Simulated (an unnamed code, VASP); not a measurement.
# MoP: VASP beside the unnamed code, part 2 of 2

Wanted: the spread between two codes on one cell, functional and k mesh. The structure shown comes from an earlier run, which isn't shown and may have moved the atoms alone.

VASP 6.6.1 and the unnamed code.

So far: Starting point; the unnamed code: elastic constants, PBEsol.

## (3) VASP: elastic constants, PBEsol

Level of this step: PBEsol; plane waves and PAW (Mo_sv, P) (VASP).

The same cell, functional, mesh and smearing now go to VASP, with its own data sets.

Lines of VASP's logs that name or quote its potential files are left out.

Contents of INCAR:

```
SYSTEM = MoP
PREC = Accurate
ENCUT = 500
EDIFF = 1E-08
NELM = 120
ISMEAR = 1
SIGMA = 0.25
LREAL = .FALSE.
ALGO = Normal
GGA = PS
NBANDS = 15
LASPH = .TRUE.
LORBIT = 11
LWAVE = .FALSE.
LCHARG = .FALSE.
ISIF = 3
IBRION = 6
NFREE = 2
POTIM = 0.015
NSW = 1
GGA_COMPAT = .FALSE.
KPAR = 2
```

Contents of POSCAR:

```
MoP
1.0
    3.2048290491      0.0000000000      0.0000000000
   -1.6024145245      2.7754633713      0.0000000000
    0.0000000000      0.0000000000      3.1658158013
Mo P
1 1
Direct
    0.0000000000      0.0000000000      0.0000000000
    0.3333333333      0.6666666667      0.5000000000
```

Contents of KPOINTS:

```
Automatic mesh
0
Gamma
18 18 16
0 0 0
```

The projector-augmented-wave data sets are Mo_sv and P (PBE family, release 64).

Launch:

```console
> mpirun -np 2 vasp_std
```

Numbers of over 12 decimals in the logs are rounded to 6 here.

The log of the run:

```text
[banner, memory and clock lines left out]
running    2 mpi-ranks, on    1 nodes
 distrk:  each k-point on    1 cores,    2 groups
 distr:  one band on    1 cores,    1 groups

 POSCAR found type information on POSCAR MoP
 POSCAR found :  2 types and       2 ions
|                                                                             |
|               ----> ADVICE to this user running VASP <----                  |
|                                                                             |
|     You enforced a specific xc type in the INCAR file but a different       |
|     [... a line on the potential file left out ...]
|     I HOPE YOU KNOW WHAT YOU ARE DOING!                                     |
|                                                                             |

 LDA part: xc-table for (Slater+PW92), standard interpolation
 POSCAR, INCAR and KPOINTS ok, starting setup
 FFT: planning ... GRIDC
 FFT: planning ... GRID_SOFT
 FFT: planning ... GRID
 WAVECAR not read
 entering main loop
       N       E                     dE             d eps       ncg     rms          rms(c)
DAV:   1     0.114847546172E+03    0.11485E+03   -0.97985E+03 10014   0.117E+03
DAV:   2    -0.177731593452E+02   -0.13262E+03   -0.12959E+03 12580   0.324E+02
DAV:   3    -0.200873302845E+02   -0.23142E+01   -0.22972E+01 11866   0.413E+01
DAV:   4    -0.200978258203E+02   -0.10496E-01   -0.10493E-01 12496   0.319E+00
DAV:   5    -0.200979124082E+02   -0.86588E-04   -0.86585E-04 12076   0.273E-01    0.237E+01
DAV:   6    -0.191091611060E+02    0.98875E+00   -0.40863E+00 10970   0.172E+01    0.563E+00
DAV:   7    -0.190656620575E+02    0.43499E-01   -0.18060E-01 10270   0.372E+00    0.415E+00
DAV:   8    -0.190509197174E+02    0.14742E-01   -0.31562E-02 12811   0.136E+00    0.308E-01
DAV:   9    -0.190508098539E+02    0.10986E-03   -0.60427E-04 10907   0.234E-01    0.193E-01
DAV:  10    -0.190507852135E+02    0.24640E-04   -0.20562E-04 12412   0.142E-01    0.291E-02
DAV:  11    -0.190507839863E+02    0.12272E-05   -0.13691E-05 11103   0.356E-02    0.173E-02
DAV:  12    -0.190507838740E+02    0.11233E-06   -0.50091E-07 12321   0.576E-03    0.235E-03
DAV:  13    -0.190507837670E+02    0.10700E-06   -0.20596E-08 10720   0.127E-03    0.596E-04
DAV:  14    -0.190507837542E+02    0.12796E-07   -0.16601E-09  5975   0.338E-04    0.145E-04
DAV:  15    -0.190507837585E+02   -0.42933E-08   -0.41361E-10  5471   0.209E-04
   1 F= -.19050784E+02 E0= -.19050616E+02  d E =-.504169E-03
[... from here on, the cycles between the ionic steps are left out ...]
   2 F= -.19045822E+02 E0= -.19045628E+02  d E =-.582291E-03
  13 F= -.19047113E+02 E0= -.19046943E+02  d E =-.509496E-03
  14 F= -.19049142E+02 E0= -.19048979E+02  d E =-.487868E-03
  15 F= -.19049142E+02 E0= -.19048979E+02  d E =-.487873E-03
  16 F= -.19049117E+02 E0= -.19048943E+02  d E =-.521689E-03
  17 F= -.19049117E+02 E0= -.19048943E+02  d E =-.521697E-03
  18 F= -.19049140E+02 E0= -.19048978E+02  d E =-.487870E-03
  19 F= -.19049140E+02 E0= -.19048978E+02  d E =-.487863E-03
  20 F= -.19049117E+02 E0= -.19048943E+02  d E =-.521691E-03
 Finite differences progress:
  Degree of freedom:  10/ 10
  Displacement:        1/  2
  Total:              19/ 20
 bond charge predicted
       N       E                     dE             d eps       ncg     rms          rms(c)
DAV:   1    -0.190493705391E+02   -0.25391E-03   -0.29081E-01 16367   0.239E+00    0.220E-01
DAV:   2    -0.190492675394E+02    0.10300E-03   -0.80802E-03 18628   0.610E-01    0.732E-02
DAV:   3    -0.190491162592E+02    0.15128E-03   -0.48956E-04 18118   0.157E-01    0.255E-02
DAV:   4    -0.190491177137E+02   -0.14544E-05   -0.44220E-05 19167   0.520E-02    0.165E-02
DAV:   5    -0.190491167365E+02    0.97720E-06   -0.13933E-06 18355   0.147E-02    0.278E-03
DAV:   6    -0.190491166348E+02    0.10165E-06   -0.33201E-07 19181   0.432E-03    0.138E-03
DAV:   7    -0.190491166361E+02   -0.12415E-08   -0.43460E-08 16443   0.198E-03
  21 F= -.19049117E+02 E0= -.19048943E+02  d E =-.521682E-03
 Finite differences progress:
  Degree of freedom:  10/ 10
  Displacement:        2/  2
  Total:              20/ 20
```

From OUTCAR (step 3):

```text
ion  position               nearest neighbor table
   1  0.000  0.000  0.000-   2 2.44   2 2.44   2 2.44   2 2.44   2 2.44   2 2.44
   2  0.333  0.667  0.500-   1 2.44   1 2.44   1 2.44   1 2.44   1 2.44   1 2.44

  LATTYP: Found a hexagonal cell.
 ALAT       =     3.2048290491
 C/A-ratio  =     0.9878267305

 Subroutine GETGRP returns: Found 12 space group operations
 (whereof 12 operations were pure point group operations)

The static configuration has the point symmetry D_3h.

 Found    333 irreducible k-points:

   k-points           NKPTS =    333   k-points in BZ     NKDIM =    333   number of bands    NBANDS=     15

   dimension x,y,z NGX =    24 NGY =   24 NGZ =   24
   dimension x,y,z NGXF=    48 NGYF=   48 NGZF=   48

   ENCUT  =  500.0 eV  36.75 Ry    6.06 a.u.   5.84  5.84  5.77*2*pi/ulx,y,z

   NELECT =      19.0000    total number of electrons

 k-points in reciprocal lattice and weights: Automatic mesh
   0.00000000  0.00000000  0.00000000       0.000
   0.05555556  0.00000000  0.00000000       0.001
   0.11111111  0.00000000  0.00000000       0.001
   0.16666667 -0.00000000  0.00000000       0.001
   0.22222222  0.00000000  0.00000000       0.001
   0.27777778  0.00000000  0.00000000       0.001
   0.33333333  0.00000000  0.00000000       0.001
   0.38888889  0.00000000  0.00000000       0.001
   0.44444444  0.00000000  0.00000000       0.001
[...]
0.33333333  0.27777778  0.50000000       0.002
   0.33333333  0.33333333  0.50000000       0.000

 average (electrostatic) potential at core
       1 -69.4621       2 -76.9801

 E-fermi :  12.1011

 k-point     1 :       0.0000    0.0000    0.0000
  band No.  band energies     occupation
    ...
      5      -1.9352      2.00000
      6       7.7774      2.00000
      7       8.7261      2.00000
      8       8.7261      2.00000
      9      11.4734      2.00221
     10      12.4142     -0.07069
     11      12.4142     -0.07069
     12      16.3615     -0.00000
     13      16.3615     -0.00000
     14      17.6718      0.00000
    ...

 k-point     2 :       0.0556    0.0000    0.0000
  band No.  band energies     occupation
    ...
      5      -1.8765      2.00000
      6       7.7591      2.00000
      7       8.6598      2.00000
      8       8.7773      2.00000
      9      11.0710      2.00000
     10      12.3899     -0.06928
     11      12.8615     -0.00015
     12      16.0942     -0.00000
     13      16.2395     -0.00000
     14      17.8866      0.00000
    ...

 k-point     3 :       0.1111    0.0000    0.0000
  band No.  band energies     occupation
    ...
      5      -1.7032      2.00000
      6       7.6318      2.00000
      7       8.5585      2.00000
      8       8.9276      2.00000
      9      10.4539      2.00000
     10      12.3209     -0.01531
     11      13.6068     -0.00000
     12      15.4676     -0.00000
     13      15.9279     -0.00000
     14      18.4264      0.00000
    ...

  Total        0.1761620      0.1761620      0.3384985      0.0000000      0.0000000     -0.0000000
  in kB       10.0229807     10.0229807     19.2593386      0.0000000      0.0000000     -0.0000000
  external PRESSURE =      13.1017666 kB  Pullay stress =       0.0000000 kB

  energy-cutoff  :      500.00
  volume of cell :       28.16
      direct lattice vectors                 reciprocal lattice vectors
     3.204829049  0.000000000  0.000000000     0.312029124  0.180150099  0.000000000
    -1.602414525  2.775463371  0.000000000     0.000000000  0.360300197  0.000000000
     0.000000000  0.000000000  3.165815801     0.000000000  0.000000000  0.315874347

 POSITION                                       TOTAL-FORCE (eV/Angst)
 -----------------------------------------------------------------------------------
      0.00000      0.00000      0.00000         0.000000     -0.000000     -0.222206
     -0.00000      1.85031      1.56791        -0.000000      0.000000      0.222206
 -----------------------------------------------------------------------------------
    total drift:                               -0.000000     -0.000000      0.000104

  FREE ENERGIE OF THE ION-ELECTRON SYSTEM (eV)
  ---------------------------------------------------
  free  energy   TOTEN  =       -19.0491166361 eV

  energy  without entropy=      -19.0485949544  energy(sigma->0) =      -19.04894274

  SYMMETRIZED ELASTIC MODULI (kBar)
 Direction    XX          YY          ZZ          XY          YZ          ZX
 --------------------------------------------------------------------------------
 XX        3931.3445   1111.5454   1707.2693      0.0000      0.0000      0.0000
 YY        1111.5454   3931.3445   1707.2693      0.0000     -0.0000      0.0000
 ZZ        1707.2693   1707.2693   5231.9274      0.0000      0.0000      0.0000
 XY           0.0000      0.0000      0.0000   1409.8995      0.0000      0.0000
 YZ          -0.0000      0.0000      0.0000      0.0000   1867.6921      0.0000
 ZX           0.0000     -0.0000      0.0000     -0.0000      0.0000   1867.6919
 --------------------------------------------------------------------------------

 Eigenvectors and eigenvalues of the dynamical matrix
 ----------------------------------------------------

   1 f  =   12.435901 THz    78.137070 2PiTHz  414.817006 cm-1    51.430731 meV
             X         Y         Z           dx          dy          dz
      0.000000  0.000000  0.000000    -0.000000    0.000000   -0.494038
     -0.000000  1.850309  1.582908     0.000000    0.000000    0.869440

   2 f  =   12.383081 THz    77.805196 2PiTHz  413.055138 cm-1    51.212287 meV
             X         Y         Z           dx          dy          dz
      0.000000  0.000000  0.000000     0.372481    0.324440   -0.000000
     -0.000000  1.850309  1.582908    -0.655642   -0.571079    0.000000

   3 f  =   12.383081 THz    77.805196 2PiTHz  413.055138 cm-1    51.212287 meV
             X         Y         Z           dx          dy          dz
      0.000000  0.000000  0.000000     0.324440   -0.372481   -0.000000
     -0.000000  1.850309  1.582908    -0.571079    0.655642    0.000000

   4 f/i=    0.000268 THz     0.001686 2PiTHz    0.008953 cm-1     0.001110 meV
             X         Y         Z           dx          dy          dz
      0.000000  0.000000  0.000000     0.000000    0.000000    0.869440
     -0.000000  1.850309  1.582908    -0.000000    0.000000    0.494038

   5 f/i=    0.000746 THz     0.004689 2PiTHz    0.024895 cm-1     0.003087 meV
             X         Y         Z           dx          dy          dz
      0.000000  0.000000  0.000000    -0.868035   -0.050126    0.000000
     -0.000000  1.850309  1.582908    -0.493145   -0.028478    0.000000

   6 f/i=    0.000746 THz     0.004689 2PiTHz    0.024895 cm-1     0.003087 meV
             X         Y         Z           dx          dy          dz
      0.000000  0.000000  0.000000    -0.050126    0.868035    0.000000
     -0.000000  1.850309  1.582908    -0.028478    0.493145    0.000000

 ELASTIC MODULI CONTR FROM IONIC RELAXATION (kBar)
 Direction    XX          YY          ZZ          XY          YZ          ZX
 --------------------------------------------------------------------------------
 XX        -253.6976    253.6976      0.0000     -0.0000      0.0000     -0.0000
 YY         253.6976   -253.6976     -0.0000     -0.0000      0.0000      0.0000
 ZZ           0.0000     -0.0000     -0.0000     -0.0000      0.0000      0.0000
 XY          -0.0000     -0.0000     -0.0000   -253.6976      0.0000     -0.0000
 YZ           0.0000      0.0000      0.0000      0.0000      0.0000      0.0000
 ZX          -0.0000      0.0000      0.0000     -0.0000      0.0000     -0.0000
 --------------------------------------------------------------------------------

 TOTAL ELASTIC MODULI (kBar)
 Direction    XX          YY          ZZ          XY          YZ          ZX
 --------------------------------------------------------------------------------
 XX        3677.6468   1365.2430   1707.2693      0.0000      0.0000     -0.0000
 YY        1365.2430   3677.6468   1707.2693      0.0000     -0.0000      0.0000
 ZZ        1707.2693   1707.2693   5231.9274      0.0000      0.0000      0.0000
 XY           0.0000      0.0000      0.0000   1156.2019      0.0000      0.0000
 YZ          -0.0000      0.0000      0.0000      0.0000   1867.6921      0.0000
 ZX          -0.0000     -0.0000      0.0000     -0.0000      0.0000   1867.6919
 --------------------------------------------------------------------------------

 total charge
# of ion       s       p       d       tot
------------------------------------------
    1        2.281   6.202   4.171  12.653
    2        1.010   1.515   0.000   2.526
--------------------------------------------------
tot          3.291   7.717   4.171  15.179

[... 3 further parts left out ...]
```

CONTCAR:

```
MoP
   1.00000000000000
     3.2048290491000002    0.0000000000000000    0.0000000000000000
    -1.6024145245000001    2.7754633712999999    0.0000000000000000
     0.0000000000000000    0.0000000000000000    3.1658158013000000
  Mo              P
     1     1
Direct
     0.0000000000000000    0.0000000000000000    0.0000000000000000
     0.3333333332999970    0.6666666667000031    0.4952618847900626
```

Levels, forces or a CONTCAR printed for this step are those of its last displaced cell, not of the structure at rest.

## (4) Comparison

Known differences besides the potentials themselves: the cutoff is 190 eV in the unnamed code and 500 eV in VASP; the unnamed code makes its cores anew for this functional, VASP keeps those of its PBE data sets; VASP takes each elastic constant from one size of strain, the unnamed code from those that its log lists; the unnamed code's log warns that its cutoff lies below the recommended one. Total energies have different zeros and are not compared.

Compared:

```
 quantity  unnamed  VASP  difference
C11 (GPa)   537.6  367.8    +46.18 %
C22 (GPa)   537.6  367.8    +46.18 %
C33 (GPa)   687.1  523.2    +31.33 %
C12 (GPa)   190.9  136.5    +39.85 %
C13 (GPa)   204.9  170.7    +20.04 %
C23 (GPa)   204.9  170.7    +20.04 %
C44 (GPa)   216.2  186.8    +15.76 %
C55 (GPa)   216.2  186.8    +15.76 %
C66 (GPa)   173.3  115.6    +49.92 %
```

## (5) Summary of results

| Item | Value |
| --- | --- |
| difference in C66 (elastic constants, PBEsol) | 50 % |

**Reading.** The difference in C66 is 50 % (elastic constants, PBEsol), beyond the 5 % picked in this series as the mark of a large difference. What causes the difference of the elastic constants, PBEsol pair stays open here; the unnamed code's own log doubts the convergence of this run. Such differences can come from data sets, numerical settings and the points named under the comparisons, not from the functional's error against experiment.

[Lines on the potential files, build, host, timing and source positions are cut from VASP's logs without a mark.]

[Logs are printed without paths, hosts, clocks, repeated set-up lines and the standing remarks that a program may print on its own settings, such as how far it seeks lower states.]

[Hosts, paths, dates, database ids (printed as entryN), source tags and the programs' standing remarks are cut or masked in the printed files.]

[VASP runs that did not converge can be left out without a line of their own.]
